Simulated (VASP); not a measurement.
# Li3Bi2 (R-3m) in VASP: single point with PBEsol

Aim: the single point of Li3Bi2 with PBEsol.

All numbers are computed with VASP 6.6.1; they aren't measurements. Logs are shortened: lines on timing, memory, paths and dates and some standing lists are left out, and cuts for length are marked.

**1. The cell of the first run**

Symmetry: R-3m, No. 166, trigonal system. The conventional cell has a = 5.254 Å, b = 5.254 Å, c = 14.455 Å, α = 90.00°, β = 90.00°, γ = 120.00°. Within 3.7 Å of Li (site symmetry 3m) lie 7 Li at 2.79 to 3.65 Å and 7 Bi at 2.82 to 3.63 Å. Within 4.0 Å of Li (site symmetry -3m) lie 8 Bi at 3.01 to 3.53 Å and 6 Li at 3.20 Å. Within 3.7 Å of Bi (site symmetry 3m) lie 11 Li at 2.82 to 3.63 Å and 3 Bi at 3.27 Å.

**2. Single point, PBEsol**

INCAR reads:

```
SYSTEM = Li3Bi2
PREC = Accurate
ENCUT = 520
EDIFF = 1E-6
ISMEAR = 0
SIGMA = 0.1
LREAL = .FALSE.
LASPH = .TRUE.
NELM = 100
ALGO = Fast
ISIF = 2
LWAVE = .FALSE.
LCHARG = .TRUE.
GGA = PS
LELF = .TRUE.
LVHAR = .TRUE.
NBANDS = 28
```

KPOINTS reads:

```
Automatic mesh
0
G
  12 12 12
  0 0 0
```

POSCAR reads:

```
Li3Bi2
1.0
    2.6270155975      1.5167081624      4.8184105891
   -2.6270155975      1.5167081624      4.8184105891
    0.0000000000     -3.0334163248      4.8184105890
Li Bi
3 2
Direct
    0.4036028097      0.4036028097      0.4036028097
    0.5963971903      0.5963971903      0.5963971903
    0.0000000000      0.0000000000      0.0000000000
    0.7915294965      0.7915294965      0.7915294965
    0.2084705035      0.2084705035      0.2084705035
```

Potentials or basis: VASP PAW PBE potentials, release 64 (Li_sv, Bi_d).

The run is started by

```
$ cat potpaw_PBE.64/Li_sv/POTCAR potpaw_PBE.64/Bi_d/POTCAR > POTCAR
$ mpirun -np 1 vasp_std > vasp.out
```

OUTCAR:

```text
SYSTEM = Li3Bi2
   PREC = Accurate
   ENCUT = 520
   EDIFF = 1E-6
   ISMEAR = 0
   LREAL = .FALSE.
   LASPH = .TRUE.
   NELM = 100
   ISIF = 2
   GGA = PS

 ion  position               nearest neighbor table
   1  0.404  0.404  0.404-   5 2.82   4 3.13   4 3.13   4 3.13
   2  0.596  0.596  0.596-   4 2.82   5 3.13   5 3.13   5 3.13
   3  0.000  0.000  0.000-   4 3.01   5 3.01
   4  0.792  0.792  0.792-   2 2.82   3 3.01   1 3.13   1 3.13   1 3.13   5 3.27   5 3.27   5 3.27

   5  0.208  0.208  0.208-   1 2.82   3 3.01   2 3.13   2 3.13   2 3.13   4 3.27   4 3.27   4 3.27

  LATTYP: Found a trigonal (rhomboedric) cell.
 ALAT       =     5.6937417578
 COS(alpha) =     0.5742449900

  Lattice vectors:

 A1 = (   2.6270155975,   1.5167081624,   4.8184105891)
 A2 = (  -2.6270155975,   1.5167081624,   4.8184105891)
 A3 = (   0.0000000000,  -3.0334163248,   4.8184105890)

Analysis of symmetry for initial positions (statically):
=====================================================================
 Subroutine PRICEL returns:
 Original cell was already a primitive cell.

 Routine SETGRP: Setting up the symmetry group for a
 trigonal (rhombohedral) supercell.

 Subroutine GETGRP returns: Found 12 space group operations
 (whereof 12 operations were pure point group operations)
 out of a pool of 12 trial point group operations.

The static configuration has the point symmetry D_3d.

Analysis of symmetry for dynamics (positions and initial velocities):
=====================================================================
 Subroutine PRICEL returns:
 Original cell was already a primitive cell.

 Routine SETGRP: Setting up the symmetry group for a
 trigonal (rhombohedral) supercell.

 Subroutine GETGRP returns: Found 12 space group operations
 (whereof 12 operations were pure point group operations)
 out of a pool of 12 trial point group operations.

The dynamic configuration has the point symmetry D_3d.

 Subroutine INISYM returns: Found 12 space group operations
 (whereof 12 operations are pure point group operations),
 and found     1 'primitive' translations

----------------------------------------------------------------------------------------

                                     Primitive cell

  volume of cell :     115.1913

  direct lattice vectors                    reciprocal lattice vectors
     2.627015597  1.516708162  4.818410589     0.190330046  0.109887103  0.069179105
    -2.627015597  1.516708162  4.818410589    -0.190330046  0.109887103  0.069179105
     0.000000000 -3.033416325  4.818410589     0.000000000 -0.219774207  0.069179105

  length of vectors
     5.693741758  5.693741758  5.693741758     0.230404971  0.230404971  0.230404971

  position of ions in fractional coordinates (direct lattice)
     0.403602810  0.403602810  0.403602810
     0.596397190  0.596397190  0.596397190
     0.000000000  0.000000000  0.000000000
     0.791529496  0.791529496  0.791529496
     0.208470504  0.208470504  0.208470504

  ion indices of the primitive-cell ions
   primitive index   ion index
                 1           1
                 2           2
                 3           3
                 4           4
                 5           5

----------------------------------------------------------------------------------------

 KPOINTS: Automatic mesh

Automatic generation of k-mesh.
 Grid dimensions read from file:
 generate k-points for:   12   12   12

 Generating k-lattice:

  Cartesian coordinates                     Fractional coordinates (reciprocal lattice)
     0.015860837  0.009157259  0.005764925     0.083333333 -0.000000000  0.000000000
    -0.015860837  0.009157259  0.005764925    -0.000000000  0.083333333  0.000000000
     0.000000000 -0.018314517  0.005764925     0.000000000  0.000000000  0.083333333

  Length of vectors
     0.019200414  0.019200414  0.019200414

  Shift w.r.t. Gamma in fractional coordinates (k-lattice)
     0.000000000  0.000000000  0.000000000

 Subroutine IBZKPT returns following result:
 ===========================================

 Found    189 irreducible k-points:

 Following reciprocal coordinates:
            Coordinates               Weight
  0.000000  0.000000  0.000000      1.000000
  0.083333 -0.000000  0.000000      6.000000
  0.166667 -0.000000 -0.000000      6.000000
  0.250000  0.000000 -0.000000      6.000000
  0.333333  0.000000 -0.000000      6.000000
  0.416667  0.000000 -0.000000      6.000000
[... 16 lines left out ...]
  0.500000  0.166667  0.000000     12.000000
 -0.416667  0.166667  0.000000     12.000000
 [... further k-points ...]
   k-points           NKPTS =    189   k-points in BZ     NKDIM =    189   number of bands    NBANDS=     28
   number of dos      NEDOS =    301   number of ions     NIONS =      5
   total plane-waves  NPLWV =  74088
   dimension x,y,z NGX =    42 NGY =   42 NGZ =   42
   dimension x,y,z NGXF=    84 NGYF=   84 NGZF=   84
   ions per type =               3   2
   NGX,Y,Z   is equivalent  to a cutoff of  12.26, 12.26, 12.26 a.u.
   NGXF,Y,Z  is equivalent  to a cutoff of  24.53, 24.53, 24.53 a.u.
 SYSTEM =  Li3Bi2
   PREC   = accura    normal or accurate (medium, high low for compatibility)
   ISTART =      0    job   : 0-new  1-cont  2-samecut
   ICHARG =      2    charge: 1-file 2-atom 10-const
   ISPIN  =      1    spin polarized calculation?
   LNONCOLLINEAR =      F non collinear calculations
   LSORBIT =      F    spin-orbit coupling
   LASPH  =      T    aspherical Exc in radial PAW
   ENCUT  =  520.0 eV  38.22 Ry    6.18 a.u.  10.59 10.59 10.59*2*pi/ulx,y,z
   NELM   =    100;   NELMIN=  2; NELMDL= -5     # of ELM steps
   EDIFF  = 0.1E-05   stopping-criterion for ELM
   LREAL  =      F    real-space projection
   EDIFFG = 0.1E-04   stopping-criterion for IOM
   NSW    =      0    number of steps for IOM
   IBRION =     -1    ionic relax: 0-MD 1-quasi-New 2-CG
   NFREE  =      0    steps in history (QN), initial steepest desc. (CG)
   ISIF   =      2    stress and relaxation
   ISYM   =      2    0-nonsym 1-usesym 2-fastsym
   POTIM  = 0.5000    time-step for ionic-motion
   TEBEG  =    0.0;   TEEND  =   0.0 temperature during run
   PSTRESS=    0.0 pullay stress
   NELECT =      39.0000    total number of electrons
   NUPDOWN=      -1.0000    fix difference up-down
   EMIN   =  10.00;   EMAX   =-10.00  energy-range for DOS
   EFERMI =   0.00;   METHOD = LEGACY
   ISMEAR =     0;   SIGMA  =   0.10  broadening in eV -4-tet -1-fermi 0-gaus
   EFERMI_NEDOS =   21; number of points for ismear=-14 and -15
   IALGO  =     68    algorithm
   IMIX   =      4    mixing-type and parameters
     AMIX     =   0.40;   BMIX     =  1.00
     AMIX_MAG =   1.60;   BMIX_MAG =  1.00
  volume/ion in A,a.u.               =      23.04       155.47
  Fermi-wavevector in a.u.,A,eV,Ry     =   1.141011  2.156198 17.713505  1.301906
  Thomas-Fermi vector in A             =   2.277712
   LORBIT       =      0    0 simple, 1 ext, 2 COOP (PROOUT), +10 PAW based schemes
   GGA     = PS    functional components
   LHFCALC =     F    Hartree Fock is set to
   AEXX    =    0.0000 exact exchange contribution
   IVDW    =     0    specifies the selected vdW correction
   LEPSILON=     F    determine dielectric tensor
   LRPA    =     F    only Hartree local field effects (RPA)
 non-spin polarized calculation
 RMM-DIIS sequential band-by-band and
 Gauss-broadening in eV      SIGMA  =   0.10
  energy-cutoff  :      520.00
  volume of cell :      115.19
 maximum number of plane-waves:      3149
   NGX = 21   NGY = 21   NGZ = 21

 number of electron      38.9999988 magnetization

 Free energy of the ion-electron system (eV)
  ---------------------------------------------------
  ext. energy  EPLUGINS =         0.00000000
  ---------------------------------------------------
  free energy    TOTEN  =       -16.05234532 eV

  energy without entropy =      -16.04405860  energy(sigma->0) =      -16.04820196

 E-fermi :   4.8438     XC(G=0):  -8.9540

 val. band max:        4.8419835423   @ k =   0.5000   0.2500   0.0000
 cond. band min:       4.8441553654   @ k =  -0.3333   0.0833   0.0833
 fundamental gap:      0.0021718231
 Fermi energy:         4.8437834176

 k-point     1 :       0.0000    0.0000    0.0000
  band No.  band energies     occupation
      1     -41.6688      2.00000
      2     -41.4665      2.00000
      3     -41.4567      2.00000
      4     -17.9112      2.00000
      5     -17.9112      2.00000
      6     -17.8512      2.00000
[... 20 lines left out ...]
     27       8.1123      0.00000
     28       9.3133      0.00000

 k-point     2 :       0.0833   -0.0000    0.0000
  band No.  band energies     occupation
      1     -41.6688      2.00000
      2     -41.4664      2.00000
      3     -41.4566      2.00000
      4     -17.9126      2.00000
      5     -17.9106      2.00000
      6     -17.8490      2.00000
[... 20 lines left out ...]
     27       8.4868      0.00000
     28       9.4965      0.00000

 k-point     3 :       0.1667   -0.0000   -0.0000
  band No.  band energies     occupation
      1     -41.6688      2.00000
      2     -41.4663      2.00000
      3     -41.4567      2.00000
      4     -17.9160      2.00000
      5     -17.9087      2.00000
      6     -17.8431      2.00000
[... 20 lines left out ...]
     27       9.2652      0.00000
     28       9.9463      0.00000

 k-point     4 :       0.2500    0.0000   -0.0000
  band No.  band energies     occupation
      1     -41.6687      2.00000
      2     -41.4663      2.00000
      3     -41.4568      2.00000
      4     -17.9197      2.00000
      5     -17.9052      2.00000
      6     -17.8350      2.00000
[... 578 lines left out ...]
     27      10.3086      0.00000
     28      11.0131      0.00000

 k-point    23 :       0.5000    0.1667    0.0000
  band No.  band energies     occupation
      1     -41.6687      2.00000
      2     -41.4660      2.00000
      3     -41.4571      2.00000
      4     -17.9318      2.00000
      5     -17.8811      2.00000
      6     -17.8261      2.00000
[... 20 lines left out ...]
     27      10.5733      0.00000
     28      11.5937      0.00000

 k-point    24 :      -0.4167    0.1667    0.0000
  band No.  band energies     occupation
      1     -41.6687      2.00000
      2     -41.4660      2.00000
      3     -41.4570      2.00000
      4     -17.9329      2.00000
      5     -17.8772      2.00000
      6     -17.8291      2.00000
[... 20 lines left out ...]
     27      10.4841      0.00000
     28      11.4247      0.00000

 [... further k-points ...]
[... 5 lines left out ...]
  --------------------------------------------------------------------------------------
  -------------------------------------------------------------------------------------
  Total       -0.0614355     -0.0614355     -0.0867282      0.0000000     -0.0000000      0.0000000
  in kB       -0.8544960     -0.8544960     -1.2062879      0.0000000     -0.0000000      0.0000000
  external PRESSURE =      -0.9717600 kB  Pullay stress =       0.0000000 kB

 VOLUME and BASIS-vectors are now :
 -----------------------------------------------------------------------------
  energy-cutoff  :      520.00
  volume of cell :      115.19
      direct lattice vectors                 reciprocal lattice vectors
     2.627015597  1.516708162  4.818410589     0.190330046  0.109887103  0.069179105
    -2.627015597  1.516708162  4.818410589    -0.190330046  0.109887103  0.069179105
     0.000000000 -3.033416325  4.818410589     0.000000000 -0.219774207  0.069179105

 POSITION                                       TOTAL-FORCE (eV/Angst)
 -----------------------------------------------------------------------------------
      0.00000      0.00000      5.83417         0.000000      0.000000     -0.001393
      0.00000      0.00000      8.62106         0.000000     -0.000000      0.001393
      0.00000      0.00000      0.00000        -0.000000      0.000000     -0.000000
      0.00000      0.00000     11.44174         0.000000      0.000000      0.000582
      0.00000      0.00000      3.01349         0.000000     -0.000000     -0.000582
 -----------------------------------------------------------------------------------
    total drift:                               -0.000000      0.000000     -0.000000

  FREE ENERGIE OF THE ION-ELECTRON SYSTEM (eV)
  ---------------------------------------------------
  free  energy   TOTEN  =       -16.0523453230 eV

  energy  without entropy=      -16.0440586042  energy(sigma->0) =      -16.04820196
```

Wall time 43 min (1 thread of AMD EPYC 7R43 (Zen 3), shared host); peak memory 0.59 GiB.

What came out:

```
Free energy            : -16.0523 eV
Band gap on the k mesh : zero (an odd number of electrons rules out a gap without spin polarisation)
```

Caveat: the cutoff is under 1.25 times the usual one of these potentials, so pressure, stress and relaxed cells hold a basis-set (Pulay) error; the PAW data sets were made with another functional, which shifts forces and pressure a little; spin-orbit coupling is left out, which moves the levels of the heavy elements.
